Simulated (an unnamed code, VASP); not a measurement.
## PIr2: VASP beside the unnamed code

Wanted: the spread between two codes on one cell, functional and k mesh.

Method: plane waves, with VASP 6.6.1 beside it; relaxation of cell and atoms at PBEsol, spin-orbit coupling, in the unnamed code.

The database entry behind the starting cell differs from later determinations by our own check (0.1 to 0.3 % short, probably kX units), so it need not match the best structure at ambient conditions.

## 1. The structure

The structure is cubic, space group Fm-3m (No. 225). The conventional cell has a = 5.535 Å, b = 5.535 Å, c = 5.535 Å, α = 90.00°, β = 90.00°, γ = 90.00°. Nearest to Ir lie 4 P at 2.40 Å. Nearest to P lie 8 Ir at 2.40 Å. Farther neighbours are not listed.

## 2. The unnamed code: relaxation of cell and atoms, PBEsol, spin-orbit coupling

The unnamed code runs on its fully relativistic PAW (standard-fr) files.

The relaxed volume is the usual yardstick between codes: its relative difference is about their pressure difference at one cell divided by the bulk modulus.

Contents of input.yaml:

```yaml
crystal:
  lattice:
    - [0.0, 2.7675, 2.7675]
    - [2.7675, 0.0, 2.7675]
    - [2.7675, 2.7675, 0.0]
  atoms:
    - { symbol: Ir, position: [0.75, 0.75, 0.75] }
    - { symbol: Ir, position: [0.25, 0.25, 0.25] }
    - { symbol: P, position: [0.0, 0.0, 0.0] }
hamiltonian:
  xc: pbesol
  pseudopotentials: { kind: paw_fr }
magnetization:
  noncollinear: true
  spin_orbit: true
kpoints:
  mp_grid: { grid: [8, 8, 8] }
scf:
  occupations: { method: methfessel_paxton, width: 0.1 }
relax:
  f_tol: 0.01
  max_steps: 60
  cell: { stress_tol: 0.05 }
output:
  forces: true
  stress: true
```

Run with:

```
$ dft run input.yaml --threads 4 --pin off --max-ram 9216MiB --backend cpu --events-out ev --progress --plain --runs-dir out
```

Numbers of over 12 decimals in the logs are rounded to 6 here.

The program printed:

```text
Engine: dft, aarch64-unknown-linux-gnu
Pseudopotentials: kind: paw_fr
Pseudopotential: Ir, paw_fr, valence charge 17, recommended cutoff 420 eV (normal), Ir.paw#standard-fr
Pseudopotential: P, paw_fr, valence charge 5, recommended cutoff 420 eV (normal), P.paw#standard-fr
Functional definition: PBEsol
  exchange = pbesol_x
  correlation = pbesol_c
non-collinear run that drives no moment, with spin-orbit: no starting moment large enough to seed its density (crystal.atoms[].spin), no starting occupations that ask for one, no magnetisation constraint and no magnetic field, so the semilocal B_xc is pinned to zero
Crystal: 3 atoms, lattice volume = 42.393 Å³
Basis set: ecut = 420 eV, 869 PW (Γ), exchange–correlation on 54×54×54 points (8 copies of the dense FFT grid, shifted against one another)
Bands: 48, of which v1, the nominal top of the filled ones, is band 39 counted from 1 (38 counted from 0)
Symmetry: 48 space group operations + 48 with time reversal
Magnetic group: BNS 225.117 (UNI 1619), of the structure as read, at distance tolerance 3.5e-5 Å
k-points: 29 of 512
Projection manifold: j_resolved (fully-relativistic pseudo-atomic orbitals)
Non-local potential: Ir, projectors of the file, l = 0: 3, l = 1: 4, l = 2: 4, l = 3: 2
Non-local potential: P, projectors of the file, l = 0: 2, l = 1: 4, l = 2: 4
PAW form: soft (Blöchl's): semilocal exchange-correlation on the pseudo side does not see the compensation charge
PAW frozen core: Ir, regenerated for the run's functional, and the local potential with it (the file was generated under x = pbe(κ = 0.804, μ = 0.219515), c = pbe(β = 0.066725))
PAW frozen core: P, regenerated for the run's functional, and the local potential with it (the file was generated under x = pbe(κ = 0.804, μ = 0.219515), c = pbe(β = 0.066725))
PAW one-centre angular grid: Ir, 590 points (default); XC on 64 Gauss nodes
PAW one-centre angular grid: P, 110 points (default); XC on 64 Gauss nodes
Initial density: superposition of atomic densities (chi_scale 0.1, normalization cell, long waves kept (reshape's long-wave potential 0.00 eV rms))
Initial wavefunctions: pseudopotential atomic-orbital guess
Functional: x = pbesol(κ = 0.804, μ = 0.123457), c = pbesol(β = 0.046)
SCF iter   1: F=—  HF=-24401.990487 eV  |F-HF|=—  |Δ(HF+E_count)|=         —  Δρ=4.64e-2  dr2=4.34e-1  dr2_m=0.00e0 (ungated)  ethr=3.10e-3  |M|=0.00e0 ∫|m|=0.00e0 μB  |m|>n=0.0e0 m-floor=0.0e0 τ_xc=0.0e0  β_m=0.30  ⟨swp⟩=6.8  Hψ=3205  notcnv=0
preconditioner: auto → none  [insulator: Δε(μ)=0.129 eV  Ē_g=8.676 eV  σ=0.100 eV  W_gap=0.85  n_scr=14 (ndim 8)  ℏωp=27.4 eV  f_vac=0.000  D(μ)=0.55/eV (n_scr^D=0)  ε∞_Penn≈10.9]
SCF iter   2: F=—  HF=-24401.885580 eV  |F-HF|=—  |Δ(HF+E_count)|=   1.05e-1  S|Δr|=    0.00e0  Δρ=3.13e-2  dr2=1.89e-1  dr2_m=0.00e0 (ungated)  ethr=1.11e-3  |M|=0.00e0 ∫|m|=0.00e0 μB  |m|>n=0.0e0 m-floor=0.0e0 τ_xc=0.0e0  β_m=0.59  ⟨swp⟩=1.2  Hψ=825  notcnv=0  defer=12
SCF iter   3: F=—  HF=-24401.807624 eV  |F-HF|=—  |Δ(HF+E_count)|=   7.80e-2  S|Δr|=    0.00e0  Δρ=1.90e-3  dr2=7.89e-4  dr2_m=0.00e0 (ungated)  ethr=4.83e-4  |M|=0.00e0 ∫|m|=0.00e0 μB  |m|>n=0.0e0 m-floor=0.0e0 τ_xc=0.0e0  β_m=0.76  ⟨swp⟩=2.0  Hψ=1044  notcnv=0  defer=32
SCF iter   4: F=—  HF=-24401.807823 eV  |F-HF|=—  |Δ(HF+E_count)|=   1.99e-4  S|Δr|=    0.00e0  Δρ=1.70e-3  dr2=1.60e-3  dr2_m=0.00e0 (ungated)  ethr=2.02e-6  |M|=0.00e0 ∫|m|=0.00e0 μB  |m|>n=0.0e0 m-floor=0.0e0 τ_xc=0.0e0  β_m=0.76  ⟨swp⟩=2.2  Hψ=1213  notcnv=0  defer=32
SCF iter   5: F=—  HF=-24401.807380 eV  |F-HF|=—  |Δ(HF+E_count)|=   4.43e-4  S|Δr|=    0.00e0  Δρ=2.31e-4  dr2=2.53e-5  dr2_m=0.00e0 (ungated)  ethr=2.02e-6  |M|=0.00e0 ∫|m|=0.00e0 μB  |m|>n=0.0e0 m-floor=0.0e0 τ_xc=0.0e0  β_m=0.71  ⟨swp⟩=2.7  Hψ=1163  notcnv=0  defer=32
SCF iter   6: F=—  HF=-24401.807370 eV  |F-HF|=—  |Δ(HF+E_count)|=   1.01e-5  S|Δr|=    0.00e0  Δρ=7.56e-5  dr2=3.25e-6  dr2_m=0.00e0 (ungated)  ethr=6.48e-8  |M|=0.00e0 ∫|m|=0.00e0 μB  |m|>n=0.0e0 m-floor=0.0e0 τ_xc=0.0e0  β_m=0.66  ⟨swp⟩=2.0  Hψ=961  notcnv=0  defer=32
SCF iter   7: F=—  HF=-24401.807369 eV  |F-HF|=—  |Δ(HF+E_count)|=   8.64e-7  S|Δr|=    0.00e0  Δρ=2.03e-5  dr2=2.33e-7  dr2_m=0.00e0 (ungated)  ethr=8.32e-9  |M|=0.00e0 ∫|m|=0.00e0 μB  |m|>n=0.0e0 m-floor=0.0e0 τ_xc=0.0e0  β_m=0.80  ⟨swp⟩=2.2  Hψ=911  notcnv=0  defer=32
SCF iter   8: F=-24401.807369 eV  HF=-24401.807369 eV  |F-HF|=2.46e-9  |Δ(HF+E_count)|=   6.04e-8  S|Δr|=    0.00e0  Δρ=2.36e-6  dr2=3.04e-9  dr2_m=0.00e0 (ungated)  ethr=2.56e-10  |M|=0.00e0 ∫|m|=0.00e0 μB  |m|>n=0.0e0 m-floor=0.0e0 τ_xc=0.0e0  ⟨swp⟩=4.0  Hψ=2220  notcnv=0
SCF 1 converged in 8 iterations: F = -24401.807369 eV  dr2 = 3.04e-9
  greatest PAW one-centre occupation: 1.000 electrons in one spin orbital (limit 2), on the Ir atom at site 1 (counted from 0), in its partial waves of l = 0
relax step   1: F+E_penalty+E_count = -24401.80736878 eV  Δ(F+E_penalty+E_count) = +0.000e0 eV  max|allowed force component| = 2.467e-17 eV/Å  Δτ_max = 0.0000 Å  P = -0.247 GPa  Ω = 42.393 Å³  (8 SCF iters, dr2 threshold 1.00e-7 eV, accepted)
[...]
relax step   2: F+E_penalty+E_count = -24401.80741127 eV  Δ(F+E_penalty+E_count) = -4.249e-5 eV  max|allowed force component| = 6.168e-17 eV/Å  Δτ_max = 0.0000 Å  P = +0.086 GPa  Ω = 42.346 Å³  energy of the carried Pulay correction = +1.884e-5 eV  (3 SCF iters, dr2 threshold 1.53e-7 eV, accepted)
[...]
relax step   3: F+E_penalty+E_count = -24401.80740970 eV  Δ(F+E_penalty+E_count) = +1.570e-6 eV  max|allowed force component| = 9.252e-17 eV/Å  Δτ_max = 0.0000 Å  P = +0.000 GPa  Ω = 42.358 Å³  energy of the carried Pulay correction = +1.397e-5 eV  (2 SCF iters, dr2 threshold 1.86e-8 eV, accepted)
[...]
relax step   4: F+E_penalty+E_count = -24401.80740179 eV  Δ(F+E_penalty+E_count) = +7.908e-6 eV  max|allowed force component| = 6.476e-17 eV/Å  Δτ_max = 0.0000 Å  P = +0.000 GPa  Ω = 42.358 Å³  stress off target by 7.03e-5 GPa  SCF on the basis re-selected at this cell (its energy is not comparable with the rows above)  (5 SCF iters)
basis re-selected at this cell: Δ(F+E_penalty+E_count) = +7.908e-6 eV, ΔP = -0.000 GPa vs the last step (what re-selecting the basis moved, of the pressure what is left beyond the Pulay correction that the steps carried, after the strain that the cell walked since its last selection, with what the two solves' SCF thresholds leave and, on support functions, any second-order correction that the steps lacked; it is no m [...]
SCF converged after 5 iterations
Stability not checked: this state was not tested for a lower state beside it, because cold or Methfessel-Paxton smearing, or corrected tetrahedra, fill the levels in a way that the test cannot read (fill_not_monotonic; see scf.lower_state_search)
Magnetization: |M| = 0.0000 μB,  M = (+0.0000, +0.0000, +0.0000) μB
Absolute magnetization: 0.0000 μB (∫|m|)
  site 0: m = (+0.0000, +0.0000, +0.0000) μB, |m| = 0.0000 μB  (R = 0.99 Å)
  site 1: m = (+0.0000, +0.0000, +0.0000) μB, |m| = 0.0000 μB  (R = 0.99 Å)
  site 2: m = (+0.0000, +0.0000, +0.0000) μB, |m| = 0.0000 μB  (R = 0.99 Å)
Free energy (F): -24401.807402 eV
Harris-Foulkes:  -24401.807402 eV  (|F-HF|=1.09e-11)
Internal energy: -24401.809513 eV  (E = F + TS)
E sigma→0 (E₀):  -24401.807930 eV
Entropy (-TS):   0.002111 eV (0.704 meV/atom)
Fermi energy:    20.614182 eV
--- Per-component energies (eV) ---
  E_band       = -273.292397
  E_kinetic    = 1328.941523
  E_local      = -2862.724633  (includes V_loc(G=0)·N_el)
  E_nonlocal   = 167.218963
  E_hartree    = 1115.411534
  E_xc         = -597.784550
  E_vxc        = -665.315226  (∫ρ·V_xc dr)
  E_paw        = -18781.930668  (= ΣΔE_a)
  E_vpaw       = -472.236375  (= ΣTr[D̂ρ^β])
  E_aug_tail   = 0.000139  (compensation charges beyond the density's cutoff)
  E_ewald      = -4771.528918
  E_core_change = 0.587098  (= ΣΔE_core)
  E_smearing   = 0.002111  (= −TS)
  E_closure    = 0.000000  (closes the sum)
  Σ components = -24401.807402   (vs F -24401.807402, Δ=0.00e0)
--- Forces (eV/Å), atoms counted from 1 ---
  atom   1  Ir    -0.00000000    -0.00000000    -0.00000000
  atom   2  Ir     0.00000000     0.00000000    -0.00000000
  atom   3  P      0.00000000    -0.00000000    -0.00000000
  max |Σ_I F_I| component: 7.40e-17 eV/Å
--- Stress (GPa, compression-positive) ---
        0.000070       0.000000      -0.000000
        0.000000       0.000070       0.000000
       -0.000000       0.000000       0.000070
  P = ⅓ Tr σ = 0.0001 GPa (0.001 kbar)
--- Relaxed structure (3 steps of the walk, 3 accepted, 1 SCFs on fresh bases) ---
  F+E_penalty+E_count = -24401.80740179 eV   max|allowed force component| = 6.476e-17 eV/Å   (the final SCF, on the basis selected at the relaxed cell)
  cell:  # Å, volume = 42.3580 Å³
    - [0, 2.766740, 2.766740]
    - [2.766740, 0, 2.766740]
    - [2.766740, 2.766740, 0]
  atoms:
    - { symbol: Ir, position: [0.75, 0.75, 0.75] }
    - { symbol: Ir, position: [0.25, 0.25, 0.25] }
    - { symbol: P, position: [0, 0, 0] }
```

Elapsed: 6 s, on 4 threads of Arm Neoverse V2, shared host; peak memory 0.52 GiB.

(Continued in part 2 of 2.)

[Lines on the potential files, build, host, timing and source positions are cut from VASP's logs without a mark.]

[Logs are printed without paths, hosts, clocks, repeated set-up lines and the standing remarks that a program may print on its own settings, such as how far it seeks lower states.]

[Hosts, paths, dates, database ids (printed as entryN), source tags and the programs' standing remarks are cut or masked in the printed files.]
